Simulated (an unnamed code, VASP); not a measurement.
# MnS (Rambergite) in two plane-wave programs, part 2 of 3

Aim: how closely do two programs agree when they are given the same cell, functional and k mesh?

VASP 6.6.1 and the unnamed code.

So far. Step 2 (unnamed code: single point, PBEsol, DFT+U): The run ends at a pressure of 2.23 GPa, with forces up to 0.24 eV/Å.

The database entry behind the starting cell differs from later determinations by our own check (about 0.3 % short against later determinations), so it need not match the best structure at ambient conditions.

In doubt: warnings of the run leave room for a lower electronic state (steps 2, 3), so energies may not be the lowest and differences between runs may mislead.

## (3) VASP: single point, PBEsol, DFT+U

Level of this step: PBEsol, DFT+U (Mn d 4 eV), spin-polarised from a ferromagnetic start; plane waves and PAW (Mn_pv, S) (VASP).

The same cell, functional, mesh and smearing now go to VASP, with its own data sets and cutoff.

Lines of VASP's logs that name or quote its potential files are left out.

INCAR

```
SYSTEM = MnS
PREC = Accurate
ENCUT = 350
EDIFF = 1E-06
NELM = 150
ISMEAR = -1
SIGMA = 0.1
LREAL = .FALSE.
ALGO = Normal
GGA = PS
NBANDS = 28
ISPIN = 2
MAGMOM = 4.5 4.5 0 0
LDAU = .TRUE.
LDAUTYPE = 2
LDAUL = 2 -1
LDAUU = 4 0
LDAUJ = 0 0
LDAUPRINT = 1
LASPH = .TRUE.
LMAXMIX = 4
LORBIT = 11
LWAVE = .FALSE.
LCHARG = .TRUE.
KPAR = 4
AMIX = 0.2
BMIX = 1E-04
AMIX_MAG = 0.8
BMIX_MAG = 1E-04
```

POSCAR

```
MnS
1.0
    3.9760000000      0.0000000000      0.0000000000
   -1.9880000000      3.4433170054      0.0000000000
    0.0000000000      0.0000000000      6.4320000000
Mn S
2 2
Direct
    0.3333333333      0.6666666667      0.0000000000
    0.6666666667      0.3333333333      0.5000000000
    0.3333333333      0.6666666667      0.3850000000
    0.6666666667      0.3333333333      0.8850000000
```

KPOINTS

```
Automatic mesh
0
Gamma
10 10 6
0 0 0
```

The projector-augmented-wave data sets are Mn_pv and S (PBE family, release 64).

The run is started by

```console
> mpirun -np 4 vasp_std
```

Numbers of over 12 decimals in the logs are rounded to 6 here.

The log of the run:

```text
[banner, memory and clock lines left out]
running    4 mpi-ranks, on    1 nodes
 distrk:  each k-point on    1 cores,    4 groups
 distr:  one band on    1 cores,    1 groups

 POSCAR found type information on POSCAR MnS
 POSCAR found :  2 types and       4 ions
|                                                                             |
|               ----> ADVICE to this user running VASP <----                  |
|                                                                             |
|     You enforced a specific xc type in the INCAR file but a different       |
|     [... a line on the potential file left out ...]
|     I HOPE YOU KNOW WHAT YOU ARE DOING!                                     |
|                                                                             |

 LDA part: xc-table for (Slater+PW92), standard interpolation
 POSCAR, INCAR and KPOINTS ok, starting setup
 FFT: planning ... GRIDC
 FFT: planning ... GRID_SOFT
 FFT: planning ... GRID
 WAVECAR not read
 entering main loop
       N       E                     dE             d eps       ncg     rms          rms(c)
DAV:   1     0.298066494045E+03    0.29807E+03   -0.17628E+04  7192   0.106E+03
DAV:   2    -0.559947136677E+01   -0.30367E+03   -0.28964E+03  6676   0.328E+02
DAV:   3    -0.262162265736E+02   -0.20617E+02   -0.20333E+02  7328   0.923E+01
DAV:   4    -0.266788948878E+02   -0.46267E+00   -0.46155E+00  7200   0.141E+01
DAV:   5    -0.266884128569E+02   -0.95180E-02   -0.95157E-02  7388   0.220E+00    0.147E+01
DAV:   6    -0.272861772973E+02   -0.59776E+00   -0.56592E+00  6980   0.225E+01    0.134E+01
DAV:   7    -0.271973482369E+02    0.88829E-01   -0.24517E+00  7936   0.118E+01    0.117E+01
DAV:   8    -0.271780569732E+02    0.19291E-01   -0.48207E-01  7184   0.395E+00    0.716E+00
DAV:   9    -0.271714770036E+02    0.65800E-02   -0.32200E-02  7872   0.201E+00    0.401E+00
DAV:  10    -0.271715488406E+02   -0.71837E-04   -0.22609E-02  7128   0.127E+00    0.610E-01
DAV:  11    -0.271705803451E+02    0.96850E-03   -0.34713E-03  7684   0.444E-01    0.246E-01
DAV:  12    -0.271705036786E+02    0.76666E-04   -0.15370E-03  7372   0.333E-01    0.234E-01
DAV:  13    -0.271705259579E+02   -0.22279E-04   -0.18561E-04  7428   0.998E-02    0.180E-01
DAV:  14    -0.271705513641E+02   -0.25406E-04   -0.53825E-05  6936   0.896E-02    0.735E-02
DAV:  15    -0.271705505619E+02    0.80222E-06   -0.26765E-05  7432   0.403E-02    0.163E-02
DAV:  16    -0.271705507227E+02   -0.16084E-06   -0.23491E-06  5416   0.104E-02
   1 F= -.27170551E+02 E0= -.27170516E+02  d E =-.689220E-04  mag=    10.0000
```

From OUTCAR (step 3):

```text
ion  position               nearest neighbor table
   1  0.333  0.667  0.000-   4 2.41   4 2.41   4 2.41   3 2.48
   2  0.667  0.333  0.500-   3 2.41   3 2.41   3 2.41   4 2.48
   3  0.333  0.667  0.385-   2 2.41   2 2.41   2 2.41   1 2.48
   4  0.667  0.333  0.885-   1 2.41   1 2.41   1 2.41   2 2.48

  LATTYP: Found a hexagonal cell.
 ALAT       =     3.9760000000
 C/A-ratio  =     1.6177062374

 Subroutine GETGRP returns: Found 12 space group operations
 (whereof  6 operations were pure point group operations)

The static configuration has the point symmetry C_3v.
 The point group associated with its full space group is C_6v.

 Found     56 irreducible k-points:

   k-points           NKPTS =     56   k-points in BZ     NKDIM =     56   number of bands    NBANDS=     28

   dimension x,y,z NGX =    24 NGY =   24 NGZ =   40
   dimension x,y,z NGXF=    48 NGYF=   48 NGZF=   80

   ENCUT  =  350.0 eV  25.72 Ry    5.07 a.u.   6.07  6.07  9.81*2*pi/ulx,y,z

   NELECT =      38.0000    total number of electrons

 k-points in reciprocal lattice and weights: Automatic mesh
   0.00000000  0.00000000  0.00000000       0.002
   0.10000000  0.00000000  0.00000000       0.010
   0.20000000  0.00000000  0.00000000       0.010
   0.30000000  0.00000000  0.00000000       0.010
   0.40000000  0.00000000  0.00000000       0.010
   0.50000000  0.00000000  0.00000000       0.005
   0.10000000  0.10000000  0.00000000       0.010
   0.20000000  0.10000000  0.00000000       0.020
   0.30000000  0.10000000  0.00000000       0.020
[...]
0.40000000  0.20000000  0.50000000       0.010
   0.30000000  0.30000000  0.50000000       0.010

atom =   1  type =  1  l = 2

 onsite density matrix

spin component  1

  0.9363 -0.0000  0.0000  0.0026  0.0000
 -0.0000  0.9338 -0.0000 -0.0000  0.0026
  0.0000 -0.0000  0.9396 -0.0000 -0.0000
  0.0026 -0.0000 -0.0000  0.9338 -0.0000
  0.0000  0.0026 -0.0000 -0.0000  0.9363

spin component  2

  0.0483 -0.0000 -0.0000  0.0190 -0.0000
 -0.0000  0.0284 -0.0000 -0.0000  0.0190
 -0.0000 -0.0000  0.0584  0.0000 -0.0000
  0.0190 -0.0000  0.0000  0.0284 -0.0000
 -0.0000  0.0190 -0.0000 -0.0000  0.0483

 occupancies and eigenvectors

  o =  0.0169  v =  0.0000  0.0000  0.0000  0.0000  0.0000  0.0000 -0.8549  0.0000 -0.0000  0.5188      0.0000  0.0000  0.0000  0.0000  0.0000  0.0000  0.0000  0.0000  0.0000  0.0000
  o =  0.0169  v =  0.0000  0.0000  0.0000  0.0000  0.0000  0.5188  0.0000 -0.0000 -0.8549 -0.0000      0.0000  0.0000  0.0000  0.0000  0.0000  0.0000  0.0000  0.0000  0.0000  0.0000
  o =  0.0584  v =  0.0000  0.0000  0.0000  0.0000  0.0000  0.0000  0.0000  1.0000  0.0000  0.0000      0.0000  0.0000  0.0000  0.0000  0.0000  0.0000  0.0000  0.0000  0.0000  0.0000
[...]
atom =   2  type =  1  l = 2

 onsite density matrix

spin component  1

  0.9363  0.0000  0.0000 -0.0026  0.0000
  0.0000  0.9338  0.0000 -0.0000 -0.0026
  0.0000  0.0000  0.9396  0.0000 -0.0000
 -0.0026 -0.0000  0.0000  0.9338  0.0000
  0.0000 -0.0026 -0.0000  0.0000  0.9363

spin component  2

  0.0483  0.0000 -0.0000 -0.0190 -0.0000
  0.0000  0.0284  0.0000 -0.0000 -0.0190
 -0.0000  0.0000  0.0584 -0.0000 -0.0000
 -0.0190 -0.0000 -0.0000  0.0284  0.0000
 -0.0000 -0.0190 -0.0000  0.0000  0.0483

 occupancies and eigenvectors

  o =  0.0169  v =  0.0000  0.0000  0.0000  0.0000  0.0000 -0.0000 -0.8549 -0.0000 -0.0001 -0.5188      0.0000  0.0000  0.0000  0.0000  0.0000  0.0000  0.0000  0.0000  0.0000  0.0000
  o =  0.0169  v =  0.0000  0.0000  0.0000  0.0000  0.0000 -0.5188  0.0001  0.0000 -0.8549  0.0000      0.0000  0.0000  0.0000  0.0000  0.0000  0.0000  0.0000  0.0000  0.0000  0.0000
  o =  0.0584  v =  0.0000  0.0000  0.0000  0.0000  0.0000  0.0000 -0.0000  1.0000 -0.0000  0.0000      0.0000  0.0000  0.0000  0.0000  0.0000  0.0000  0.0000  0.0000  0.0000  0.0000
  o =  0.0598  v =  0.0000  0.0000  0.0000  0.0000  0.0000 -0.0000  0.5188  0.0000  0.0000 -0.8549      0.0000  0.0000  0.0000  0.0000  0.0000  0.0000  0.0000  0.0000  0.0000  0.0000
  o =  0.0598  v =  0.0000  0.0000  0.0000  0.0000  0.0000  0.8549  0.0000  0.0000 -0.5188 -0.0000      0.0000  0.0000  0.0000  0.0000  0.0000  0.0000  0.0000  0.0000  0.0000  0.0000
  o =  0.9321  v =  0.0000 -0.8475 -0.0000 -0.0000 -0.5308  0.0000  0.0000  0.0000  0.0000  0.0000      0.0000  0.0000  0.0000  0.0000  0.0000  0.0000  0.0000  0.0000  0.0000  0.0000
  o =  0.9321  v = -0.5308  0.0000  0.0000 -0.8475  0.0000  0.0000  0.0000  0.0000  0.0000  0.0000      0.0000  0.0000  0.0000  0.0000  0.0000  0.0000  0.0000  0.0000  0.0000  0.0000
  o =  0.9379  v =  0.0000 -0.5308  0.0000  0.0000  0.8475  0.0000  0.0000  0.0000  0.0000  0.0000      0.0000  0.0000  0.0000  0.0000  0.0000  0.0000  0.0000  0.0000  0.0000  0.0000
  o =  0.9379  v = -0.8475 -0.0000 -0.0000  0.5308 -0.0000  0.0000  0.0000  0.0000  0.0000  0.0000      0.0000  0.0000  0.0000  0.0000  0.0000  0.0000  0.0000  0.0000  0.0000  0.0000
  o =  0.9396  v =  0.0000  0.0000  1.0000  0.0000 -0.0000  0.0000  0.0000  0.0000  0.0000  0.0000      0.0000  0.0000  0.0000  0.0000  0.0000  0.0000  0.0000  0.0000  0.0000  0.0000

 average (electrostatic) potential at core
       1 -70.5810       2 -70.5810       3 -87.0404       4 -87.0404

 E-fermi :   4.7457

 spin component 1
 k-point     1 :       0.0000    0.0000    0.0000
  band No.  band energies     occupation
    ...
     20       3.2152      1.00000
     21       3.2152      1.00000
     22       3.9602      0.99961
     23       4.1119      0.99824
     24       4.1119      0.99824
     25       5.4049      0.00137
     26       6.9352      0.00000
     27      10.0766      0.00000
     28      10.0766      0.00000

 k-point     2 :       0.1000    0.0000    0.0000
  band No.  band energies     occupation
    ...
     20       2.7783      1.00000
     21       3.0510      1.00000
     22       3.5865      0.99999
     23       3.8788      0.99983
     24       4.0144      0.99933
     25       5.9442      0.00001
     26       7.3641      0.00000
     27       9.7343      0.00000
     28      10.2807      0.00000

 k-point     3 :       0.2000    0.0000    0.0000
  band No.  band energies     occupation
    ...
     20       1.8733      1.00000
     21       2.6511      1.00000
     22       2.7483      1.00000
     23       3.6279      0.99999
     24       3.7533      0.99995
     25       6.7727      0.00000
     26       8.0029      0.00000
     27       9.3494      0.00000
     28      10.2293      0.00000

 k-point     4 :       0.3000    0.0000    0.0000
  band No.  band energies     occupation
    ...
     20       0.9921      1.00000
     21       1.9103      1.00000
     22       2.1853      1.00000
     23       3.2262      1.00000
     24       3.4258      1.00000
     25       7.4090      0.00000
     26       8.0115      0.00000
     27       9.0731      0.00000
     28      10.0868      0.00000

 k-point     5 :       0.4000    0.0000    0.0000
  band No.  band energies     occupation
    ...
     20       0.6294      1.00000
     21       1.2043      1.00000
     22       1.8071      1.00000
     23       2.7817      1.00000
     24       3.1563      1.00000
     25       7.6106      0.00000
     26       7.9498      0.00000
     27       8.6474      0.00000
     28      10.4387      0.00000

 k-point     6 :       0.5000    0.0000    0.0000
  band No.  band energies     occupation
    ...
     20       0.3448      1.00000
     21       1.0118      1.00000
     22       1.6568      1.00000
     23       2.5581      1.00000
     24       3.0514      1.00000
     25       7.6093      0.00000
     26       7.9571      0.00000
     27       8.4753      0.00000
     28      10.6470      0.00000

  Total        1.5765423      1.5765423      0.2046506      0.0000000     -0.0000000      0.0000000
  in kB       28.6844666     28.6844666      3.7235243      0.0000000     -0.0000000      0.0000000
  external PRESSURE =      20.3641525 kB  Pullay stress =       0.0000000 kB

  energy-cutoff  :      350.00
  volume of cell :       88.06
      direct lattice vectors                 reciprocal lattice vectors
     3.976000000  0.000000000  0.000000000     0.251509054  0.145208820  0.000000000
    -1.988000000  3.443317005  0.000000000     0.000000000  0.290417640  0.000000000
     0.000000000  0.000000000  6.432000000     0.000000000  0.000000000  0.155472637

 POSITION                                       TOTAL-FORCE (eV/Angst)
 -----------------------------------------------------------------------------------
     -0.00000      2.29554      0.00000        -0.000000     -0.000000      0.218333
      1.98800      1.14777      3.21600         0.000000      0.000000      0.218333
     -0.00000      2.29554      2.47632        -0.000000      0.000000     -0.218333
      1.98800      1.14777      5.69232         0.000000     -0.000000     -0.218333
 -----------------------------------------------------------------------------------
    total drift:                               -0.000002     -0.000004     -0.000444

  FREE ENERGIE OF THE ION-ELECTRON SYSTEM (eV)
  ---------------------------------------------------
  free  energy   TOTEN  =       -27.1705507227 eV

  energy  without entropy=      -27.1704818007  energy(sigma->0) =      -27.17051626

 total charge
# of ion       s       p       d       tot
------------------------------------------
    1        0.268   6.221   4.873  11.362
    2        0.268   6.221   4.873  11.362
    3        1.307   2.462   0.000   3.770
    4        1.307   2.462   0.000   3.770
--------------------------------------------------
tot          3.151  17.366   9.746  30.263

 magnetization (x)
# of ion       s       p       d       tot
------------------------------------------
    1        0.047   0.062   4.457   4.566
    2        0.047   0.062   4.457   4.566
    3        0.006   0.020   0.000   0.026
    4        0.006   0.020   0.000   0.026
--------------------------------------------------
tot          0.106   0.163   8.914   9.183

[... 6 further parts left out ...]
```

The run ends at a pressure of 2.04 GPa, with forces up to 0.22 eV/Å.

## (4) Side by side

Known differences besides the PAW data sets themselves: U acts on the PAW sphere in VASP and on atomic orbitals in the unnamed code, so only states and trends compare; the data sets hold 42 valence electrons in the unnamed code (default PAW (the set named soft_2) files) and 38 in VASP; the cutoff is 420 eV in the unnamed code and 350 eV in VASP; the unnamed code makes its cores anew for this functional, VASP keeps those of its PBE data sets; site moments are counted in spheres of each program's own size. Total energies have different zeros and are not compared.

Compared:

| quantity | unnamed code | VASP | difference |
| --- | --- | --- | --- |
| pressure (GPa) | 2.23 | 2.04 | +0.19 |
| gap on the k mesh (eV) | 1.248 | 1.293 | -0.045 |
| total moment (μB) | 10.00 | 10.00 | 0.00 |
| moment on Mn1 (μB) | 4.33 | 4.57 | -0.23 |
| moment on Mn2 (μB) | 4.33 | 4.57 | -0.23 |

Forces (eV/Å; atoms numbered as in POSCAR):

| atom | unnamed code x, y, z | VASP x, y, z |
| --- | --- | --- |
| Mn1 | 0.000, 0.000, 0.235 | 0.000, 0.000, 0.218 |
| Mn2 | 0.000, 0.000, 0.235 | 0.000, 0.000, 0.218 |
| S3 | 0.000, 0.000, -0.235 | 0.000, 0.000, -0.218 |
| S4 | 0.000, 0.000, -0.235 | 0.000, 0.000, -0.218 |

The forces differ by 9.8 meV/Å r.m.s., which is 7.8 % of the r.m.s. force of 0.13 eV/Å (both taken over all components).

## (5) the unnamed code: single point, PBEsol, DFT+U, spin-orbit coupling

With cell and atoms fixed, the geometry can't cause a difference; cores, projectors, grids and the points listed under the comparison can.

input.yaml

```yaml
crystal:
  lattice:
    - [3.976, 0.0, 0.0]
    - [-3.976, 6.8866340108, 0.0]
    - [0.0, 0.0, 6.432]
  atoms:
    - { symbol: Mn, position: [0.3333333333, 0.3333333334, 0.0], spin: 4.48, spin_axis: [0.0, 0.0, 4.48] }
    - { symbol: Mn, position: [0.3333333333, 0.8333333333, 0.0], spin: 4.48, spin_axis: [0.0, 0.0, -4.48] }
    - { symbol: Mn, position: [0.6666666667, 0.1666666666, 0.5], spin: 4.48, spin_axis: [0.0, 0.0, -4.48] }
    - { symbol: Mn, position: [0.6666666667, 0.6666666666, 0.5], spin: 4.48, spin_axis: [0.0, 0.0, 4.48] }
    - { symbol: S, position: [0.3333333333, 0.3333333334, 0.385], spin: 0.001, spin_axis: [0.0, 0.0, 0.001] }
    - { symbol: S, position: [0.3333333333, 0.8333333333, 0.385], spin: 0.001, spin_axis: [0.0, 0.0, -0.001] }
    - { symbol: S, position: [0.6666666667, 0.1666666666, 0.885], spin: 0.001, spin_axis: [0.0, 0.0, -0.001] }
    - { symbol: S, position: [0.6666666667, 0.6666666666, 0.885], spin: 0.001, spin_axis: [0.0, 0.0, 0.001] }
hamiltonian:
  xc: pbesol
  pseudopotentials: { kind: paw_fr }
  hubbard: { sites: [{ species: Mn, l: d, u_eff: 4.0 }] }
magnetization:
  noncollinear: true
  spin_orbit: true
kpoints:
  mp_grid: { grid: [8, 4, 4] }
scf:
  occupations: { method: fermi_dirac, width: 0.1 }
  n_extra_bands: 12
output:
  forces: true
  stress: true
  eigenvalues: true
```

The run is started by

```console
> dft run input.yaml --threads 4 --pin off --max-ram 9216MiB --backend cpu --events-out ev --progress --plain --runs-dir out
```

The log of the run:

```text
[...]
k-point 1: bands = [... 80 lower, 5.8112, 5.8112, 5.8880, 5.8880, 9.2423, 9.2423, 9.2970, 9.2970, ... 8 higher]
  k-point 2: bands = [... 80 lower, 5.8291, 5.8291, 5.8291, 5.8291, 9.5546, 9.5546, 9.5546, 9.5546, ... 8 higher]
  k-point 38: bands = [... 80 lower, 5.3519, 5.3519, 5.3601, 5.3601, 9.3275, 9.3275, 9.3303, 9.3303, ... 8 higher]
Occupation matrices written to <dir>
[key lines of the parts left out:]
SCF converged after 14 iterations
Magnetization: |M| = 0.0000 μB,  M = (+0.0000, -0.0000, -0.0000) μB
Free energy (F): -19015.445336 eV
Fermi energy:    7.460527 eV
P = ⅓ Tr σ = 0.3987 GPa (3.987 kbar)
```

Elapsed: 2.2 min, on 4 threads of Arm Neoverse V1, shared host; peak memory 2.7 GiB; 8.8 min of CPU time.

The run ends at a pressure of 0.40 GPa, with forces up to 0.25 eV/Å.

(Part 2 of 3 ends here.)

[Lines on the potential files, build, host, timing and source positions are cut from VASP's logs without a mark.]

[Logs are printed without paths, hosts, clocks, repeated set-up lines and the standing remarks that a program may print on its own settings, such as how far it seeks lower states.]

[Hosts, paths, dates, database ids (printed as entryN), source tags and the programs' standing remarks are cut or masked in the printed files.]
